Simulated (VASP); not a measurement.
# MnAs: structure and properties in VASP, part 10 of 13

Aim: relax MnAs with LDA + U, compute its properties on that cell and hold them against experiment. The start is a computed cell from the Materials Project.

VASP 6.6.1, plane waves and PAW; the level of theory is named at each step.

Still holding for the runs below: The magnetic order is the lowest of the few collinear ones that converged above; longer or canted patterns were not tried. A U on the itinerant d states of such a compound is hard to justify; it moves the bands at the Fermi level and favours large moments.

So far, largest spin moment in the PAW sphere (μB): step 2 (magnetic order: ferromagnetic) 4.17; step 4 (magnetic order: antiferromagnetic, q = (0, 0, 1/2)) 4.14; step 5 (magnetic order: antiferromagnetic, q = (1/2, 1/2, 1/2)) 4.12; step 6 (magnetic order: antiferromagnetic, q = (1/2, 1/2, 0)) 4.12; step 8 (relaxing cell and atoms (LDA + U)) 4.21.

## Step 12: Total and projected DOS (LDA + U)

Level of this step: LDA, DFT+U (Mn d 5 eV), spin-polarised from a ferromagnetic start; plane waves and PAW (Mn_pv, As) (VASP).

Here the states are counted by energy and projected on the atoms. The mesh is finer than in the run before.

INCAR

```
SYSTEM = MnAs
PREC = Accurate
ENCUT = 400
EDIFF = 1E-06
NELM = 100
ISMEAR = -5
SIGMA = 0.05
LREAL = .FALSE.
ALGO = Normal
GGA = CA
NBANDS = 39
ISPIN = 2
MAGMOM = 4.215 4.215 -0.221 -0.221
LDAU = .TRUE.
LDAUTYPE = 2
LDAUL = 2 -1
LDAUU = 5 0
LDAUJ = 0 0
LDAUPRINT = 1
LASPH = .TRUE.
LMAXMIX = 4
LORBIT = 11
LWAVE = .FALSE.
LCHARG = .FALSE.
KPAR = 8
NEDOS = 2001
```

POSCAR

```
MnAs
1.0
    3.7567853889      0.0000000000      0.0000000000
   -1.8783926944      3.2534715833      0.0000000000
    0.0000000000      0.0000000000      5.8820336236
Mn As
2 2
Direct
    0.0000000000      0.0000000000      0.0000000000
    0.0000000000      0.0000000000      0.5000000000
    0.6666666700      0.3333333300      0.7500000000
    0.3333333300      0.6666666700      0.2500000000
```

KPOINTS

```
Automatic mesh
0
Gamma
12 12 7
0 0 0
```

PAW data sets: Mn_pv and As (LDA family, release 64).

Launch:

```sh
mpirun -np 8 vasp_std
```

Log:

```text
[... set-up lines as in an earlier step ...]
 entering main loop
       N       E                     dE             d eps       ncg     rms          rms(c)
DAV:   1     0.319745564809E+03    0.31975E+03   -0.15686E+04 12536   0.805E+02
DAV:   2    -0.515933616023E+01   -0.32490E+03   -0.30489E+03 12131   0.272E+02
DAV:   3    -0.248887685079E+02   -0.19729E+02   -0.19384E+02 13876   0.757E+01
DAV:   4    -0.251520028874E+02   -0.26323E+00   -0.26303E+00 13411   0.881E+00
DAV:   5    -0.251551873600E+02   -0.31845E-02   -0.31847E-02 13185   0.982E-01    0.150E+01
DAV:   6    -0.254988561796E+02   -0.34367E+00   -0.10959E+01 13021   0.369E+01    0.197E+01
DAV:   7    -0.253763447887E+02    0.12251E+00   -0.20249E+00 12971   0.136E+01    0.780E+00
DAV:   8    -0.253517307700E+02    0.24614E-01   -0.20396E-01 14355   0.395E+00    0.412E+00
DAV:   9    -0.253351732589E+02    0.16558E-01   -0.45212E-02 13561   0.155E+00    0.940E-01
DAV:  10    -0.253386339007E+02   -0.34606E-02   -0.10136E-02 13991   0.968E-01    0.249E-01
DAV:  11    -0.253389627505E+02   -0.32885E-03   -0.81001E-04 13433   0.171E-01    0.114E-01
DAV:  12    -0.253389802149E+02   -0.17464E-04   -0.55470E-05 14133   0.592E-02    0.512E-02
DAV:  13    -0.253389950252E+02   -0.14810E-04   -0.50542E-05 13865   0.293E-02    0.230E-02
DAV:  14    -0.253389971916E+02   -0.21664E-05   -0.34394E-06 12829   0.117E-02    0.102E-02
DAV:  15    -0.253389964262E+02    0.76544E-06   -0.12558E-06  9814   0.842E-03
   1 F= -.25338996E+02 E0= -.25338996E+02  d E =0.000000E+00  mag=     8.0454
 -----------------------------------------------------------------------------
|                                                                             |
|           W    W    AA    RRRRR   N    N  II  N    N   GGGG   !!!           |
|           W    W   A  A   R    R  NN   N  II  NN   N  G    G  !!!           |
|           W    W  A    A  R    R  N N  N  II  N N  N  G       !!!           |
|           W WW W  AAAAAA  RRRRR   N  N N  II  N  N N  G  GGG   !            |
|           WW  WW  A    A  R   R   N   NN  II  N   NN  G    G                |
|           W    W  A    A  R    R  N    N  II  N    N   GGGG   !!!           |
|                                                                             |
|     Tetrahedron method does not include variations of the Fermi             |
|     occupations, so forces and stress will be inaccurate. We suggest        |
|     using a different smearing scheme ISMEAR = 1 or 2 for metals in         |
|     relaxations.                                                            |
|                                                                             |
 -----------------------------------------------------------------------------
```

Elapsed: 62 s, on 8 MPI ranks of Intel Xeon Platinum 8375C at 2.90GHz (Ice Lake), shared host; peak memory 2.7 GiB.

OUTCAR, selected parts (step 12):

```text
   k-points           NKPTS =     76   k-points in BZ     NKDIM =     76   number of bands    NBANDS=     39

   NELECT =      36.0000    total number of electrons

atom =   1  type =  1  l = 2

 onsite density matrix

spin component  1

  0.9149 -0.0000 -0.0000  0.0165  0.0000
 -0.0000  0.9009 -0.0000  0.0000  0.0165
 -0.0000 -0.0000  0.9259 -0.0000 -0.0000
  0.0165  0.0000 -0.0000  0.9009  0.0000
  0.0000  0.0165 -0.0000  0.0000  0.9149

spin component  2

  0.0691  0.0000 -0.0000 -0.0580 -0.0000
  0.0000  0.1085  0.0000  0.0000 -0.0580
 -0.0000  0.0000  0.0471  0.0000 -0.0000
 -0.0580  0.0000  0.0000  0.1085 -0.0000
 -0.0000 -0.0580 -0.0000 -0.0000  0.0691

 occupancies and eigenvectors

  o =  0.0276  v =  0.0000  0.0000  0.0000  0.0000  0.0000 -0.2980  0.5418  0.0000 -0.2135  0.7563      0.0000  0.0000  0.0000  0.0000  0.0000  0.0000  0.0000  0.0000  0.0000  0.0000
  o =  0.0276  v =  0.0000  0.0000  0.0000  0.0000  0.0000 -0.7563 -0.2135 -0.0000 -0.5418 -0.2980      0.0000  0.0000  0.0000  0.0000  0.0000  0.0000  0.0000  0.0000  0.0000  0.0000
  o =  0.0471  v =  0.0000  0.0000  0.0000  0.0000  0.0000  0.0000  0.0000 -1.0000  0.0000  0.0000      0.0000  0.0000  0.0000  0.0000  0.0000  0.0000  0.0000  0.0000  0.0000  0.0000
  o =  0.1501  v =  0.0000  0.0000  0.0000  0.0000  0.0000  0.2135  0.7563  0.0000 -0.2980 -0.5418      0.0000  0.0000  0.0000  0.0000  0.0000  0.0000  0.0000  0.0000  0.0000  0.0000
  o =  0.1501  v =  0.0000  0.0000  0.0000  0.0000  0.0000 -0.5418  0.2980  0.0000  0.7563 -0.2135      0.0000  0.0000  0.0000  0.0000  0.0000  0.0000  0.0000  0.0000  0.0000  0.0000
  o =  0.8900  v = -0.2022 -0.7760  0.0000  0.3058  0.5133  0.0000  0.0000  0.0000  0.0000  0.0000      0.0000  0.0000  0.0000  0.0000  0.0000  0.0000  0.0000  0.0000  0.0000  0.0000
  o =  0.8900  v = -0.5133  0.3058 -0.0000  0.7760 -0.2022  0.0000  0.0000  0.0000  0.0000  0.0000      0.0000  0.0000  0.0000  0.0000  0.0000  0.0000  0.0000  0.0000  0.0000  0.0000
  o =  0.9258  v =  0.3057 -0.5133 -0.0000  0.2022 -0.7760  0.0000  0.0000  0.0000  0.0000  0.0000      0.0000  0.0000  0.0000  0.0000  0.0000  0.0000  0.0000  0.0000  0.0000  0.0000
  o =  0.9258  v =  0.7760  0.2022  0.0000  0.5133  0.3057  0.0000  0.0000  0.0000  0.0000  0.0000      0.0000  0.0000  0.0000  0.0000  0.0000  0.0000  0.0000  0.0000  0.0000  0.0000
  o =  0.9259  v = -0.0000 -0.0000  1.0000 -0.0000 -0.0000  0.0000  0.0000  0.0000  0.0000  0.0000      0.0000  0.0000  0.0000  0.0000  0.0000  0.0000  0.0000  0.0000  0.0000  0.0000

atom =   2  type =  1  l = 2

 onsite density matrix

spin component  1

  0.9149  0.0000 -0.0000 -0.0165  0.0000
  0.0000  0.9009  0.0000  0.0000 -0.0165
 -0.0000  0.0000  0.9259  0.0000 -0.0000
 -0.0165  0.0000  0.0000  0.9009 -0.0000
  0.0000 -0.0165 -0.0000 -0.0000  0.9149

spin component  2

  0.0691 -0.0000 -0.0000  0.0580 -0.0000
 -0.0000  0.1085 -0.0000  0.0000  0.0580
 -0.0000 -0.0000  0.0471 -0.0000 -0.0000
  0.0580  0.0000 -0.0000  0.1085  0.0000
 -0.0000  0.0580 -0.0000  0.0000  0.0691

 occupancies and eigenvectors

  o =  0.0276  v =  0.0000  0.0000  0.0000  0.0000  0.0000 -0.2979 -0.5418  0.0000  0.2134  0.7564      0.0000  0.0000  0.0000  0.0000  0.0000  0.0000  0.0000  0.0000  0.0000  0.0000
  o =  0.0276  v =  0.0000  0.0000  0.0000  0.0000  0.0000 -0.7564  0.2134 -0.0000  0.5418 -0.2979      0.0000  0.0000  0.0000  0.0000  0.0000  0.0000  0.0000  0.0000  0.0000  0.0000
  o =  0.0471  v =  0.0000  0.0000  0.0000  0.0000  0.0000  0.0000 -0.0000 -1.0000 -0.0000  0.0000      0.0000  0.0000  0.0000  0.0000  0.0000  0.0000  0.0000  0.0000  0.0000  0.0000
  o =  0.1501  v =  0.0000  0.0000  0.0000  0.0000  0.0000  0.2135 -0.7563  0.0000  0.2981 -0.5418      0.0000  0.0000  0.0000  0.0000  0.0000  0.0000  0.0000  0.0000  0.0000  0.0000
  o =  0.1501  v =  0.0000  0.0000  0.0000  0.0000  0.0000 -0.5418 -0.2981  0.0000 -0.7563 -0.2135      0.0000  0.0000  0.0000  0.0000  0.0000  0.0000  0.0000  0.0000  0.0000  0.0000
  o =  0.8900  v = -0.2022  0.7760  0.0000 -0.3057  0.5133  0.0000  0.0000  0.0000  0.0000  0.0000      0.0000  0.0000  0.0000  0.0000  0.0000  0.0000  0.0000  0.0000  0.0000  0.0000
  o =  0.8900  v = -0.5133 -0.3057 -0.0000 -0.7760 -0.2022  0.0000  0.0000  0.0000  0.0000  0.0000      0.0000  0.0000  0.0000  0.0000  0.0000  0.0000  0.0000  0.0000  0.0000  0.0000
  o =  0.9258  v =  0.3057  0.5133 -0.0000 -0.2022 -0.7760  0.0000  0.0000  0.0000  0.0000  0.0000      0.0000  0.0000  0.0000  0.0000  0.0000  0.0000  0.0000  0.0000  0.0000  0.0000
  o =  0.9258  v =  0.7760 -0.2022  0.0000 -0.5133  0.3057  0.0000  0.0000  0.0000  0.0000  0.0000      0.0000  0.0000  0.0000  0.0000  0.0000  0.0000  0.0000  0.0000  0.0000  0.0000
  o =  0.9259  v = -0.0000  0.0000  1.0000  0.0000 -0.0000  0.0000  0.0000  0.0000  0.0000  0.0000      0.0000  0.0000  0.0000  0.0000  0.0000  0.0000  0.0000  0.0000  0.0000  0.0000

 E-fermi :   6.3126

 spin component 1
 k-point     1 :       0.0000    0.0000    0.0000
  band No.  band energies     occupation
    ...
     15       1.2281      1.00000
     16       1.2281      1.00000
     17       1.7802      1.00000
     18       1.7802      1.00000
     19       3.1096      1.00000
     20       6.8466     -0.21338
     21       6.8466      0.00000
     22       7.5582      0.00000
     23       8.1798      0.00000
     24       8.1798      0.00000
    ...

 k-point     2 :       0.0833   -0.0000    0.0000
  band No.  band energies     occupation
    ...
     16       1.2501      1.00000
     17       1.7577      1.00000
     18       1.7781      1.00000
     19       3.1070      1.00000
     20       6.1268      0.91662
     21       6.6054      0.08983
     22       7.5878      0.00000
     23       7.6091      0.00000
     24       8.2378      0.00000
     25      10.5503      0.00000
    ...

  Total       -0.0253919     -0.0253919     -0.0849849     -0.0000000      0.0000000      0.0000000
  in kB       -0.5658679     -0.5658679     -1.8939185     -0.0000000      0.0000000      0.0000000
  external PRESSURE =      -1.0085514 kB  Pullay stress =       0.0000000 kB

  FREE ENERGIE OF THE ION-ELECTRON SYSTEM (eV)
  ---------------------------------------------------
  free  energy   TOTEN  =       -25.3389964262 eV

  energy  without entropy=      -25.3389964262  energy(sigma->0) =      -25.33899643

 magnetization (x)
# of ion       s       p       d       tot
------------------------------------------
    1        0.037   0.024   4.147   4.208
    2        0.037   0.024   4.147   4.208
    3        0.017  -0.242   0.009  -0.217
    4        0.017  -0.242   0.009  -0.217
--------------------------------------------------
tot          0.108  -0.437   8.310   7.982

[... 8 parts as in an earlier step ...]

[... 14 further parts left out ...]
```

With tetrahedra the forces and stress of a metal are not exact derivatives of the energy.

This step gave:

| Property | Result |
| --- | --- |
| irreducible k-points | 76 |
| free energy (TOTEN) | -25.34 eV |
| Fermi energy | 6.313 eV |
| pressure | -0.1009 GPa |
| moment of the cell, from the last line of the log | 8.045 μB |
| DOS at the Fermi level | 0.9958 states/eV/cell |

The density of states has structure finer than the step of the table below, so its rows give means over 0.5 eV, whole bins alone (the curve runs from -12.0 to 4.90 eV). Peaks (eV: height): total down 2.29: 5.05, 2.52: 5.15, 2.75: 5.96, 3.21: 6.95; total up -5.93: 4.86, -5.54: 6.35, -5.24: 6.02, -4.85: 8.19; Mn d up -5.54: 4.99, -4.85: 7.31; Mn d down 2.29: 3.86, 2.75: 4.81, 3.21: 5.74, 3.44: 2.84; As p up -6.00: 0.454, -5.54: 0.315, 0.14: 0.455, 1.29: 0.538.

States under -12.0 eV and over 4.9 eV are left out. Density of states against energy, zero at the Fermi level; means over each step; 7 of 12 lines; values in states/eV/cell:

```csv
energy (eV),total down,total up,Mn d up,Mn d down,As p up,As p down,Mn p up
-11.5,0.590,0.603,0.0103,0.00288,0.00349,0.00344,0.0105
-11.0,1.19,1.47,0.0691,0.0127,0.00418,0.00437,0.0288
-10.5,1.66,1.36,0.103,0.0411,9.0e-4,0.00210,0.0242
-10.0,0,0,0,0,0,0,0
-9.5,0,0,0,0,0,0,0
-9.0,0,0,0,0,0,0,0
-8.5,0,0,0,0,0,0,0
-8.0,0,0,0,0,0,0,0
-7.5,0,0,0,0,0,0,0
-7.0,0,0.0629,0.0255,0,0.00753,0,2.4e-4
-6.5,0,0.941,0.413,0,0.110,0,0.00848
-6.0,2.6e-4,3.79,2.42,8.8e-6,0.308,6.4e-5,0.0337
-5.5,0.423,4.95,3.88,0.0144,0.242,0.102,0.0293
-5.0,1.10,6.76,5.88,0.0374,0.133,0.276,0.0353
-4.5,1.06,3.47,2.98,0.0484,0.0813,0.278,0.0171
-4.0,0.893,0.987,0.487,0.0497,0.119,0.242,0.0282
-3.5,0.755,0.982,0.401,0.0465,0.149,0.215,0.0423
-3.0,1.07,1.20,0.482,0.0757,0.197,0.319,0.0462
-2.5,1.38,1.10,0.307,0.161,0.227,0.429,0.0588
-2.0,2.37,0.722,0.175,0.441,0.165,0.769,0.0426
-1.5,1.93,0.896,0.187,0.442,0.231,0.631,0.0548
-1.0,0.646,0.921,0.178,0.148,0.259,0.210,0.0610
-0.5,0.265,0.808,0.149,0.0621,0.240,0.0877,0.0517
0.0,0.110,1.05,0.191,0.0308,0.330,0.0319,0.0587
0.5,0.312,1.04,0.175,0.170,0.360,0.0110,0.0541
1.0,0.872,1.20,0.201,0.530,0.459,0.0286,0.0469
1.5,1.45,0.958,0.172,0.979,0.399,0.0234,0.0226
2.0,2.52,0.142,0.0279,1.79,0.0619,0.0448,0.00152
2.5,4.37,0.0423,0.00173,3.35,0.00139,0.0821,0.00137
3.0,3.81,0.136,0.00471,3.01,0.00877,0.0956,0.00698
3.5,2.95,0.367,0.0145,2.18,0.0331,0.147,0.0220
4.0,2.50,0.651,0.0315,1.64,0.0610,0.220,0.0435
4.5,1.27,0.868,0.0518,0.764,0.0675,0.165,0.0621
```

The finer mesh and the other smearing move the Fermi level by -0.02 eV from the 8×8×5 run, a small shift, which tests the Fermi level alone. Of the states within 0.3 eV of the Fermi level, the largest shares in the PAW spheres are As p 31 %, Mn d 19 % and Mn p 5 %. The rest lies in smaller channels or between the spheres.

[end of part 10 of 13]

[Lines on the potential files, build, host, timing and source positions are cut from VASP's logs without a mark.]

[Logs are printed without paths, hosts, clocks, repeated set-up lines and the standing remarks that a program may print on its own settings, such as how far it seeks lower states.]

[Hosts, paths, dates, database ids (printed as entryN), source tags and the programs' standing remarks are cut or masked in the printed files.]

[A measured line is paired with the nearest computed mode of its activity, which favours agreement.]

[In band tables of VASP the shares of atoms and orbitals are scaled to a sum of 1 inside the atoms' spheres.]
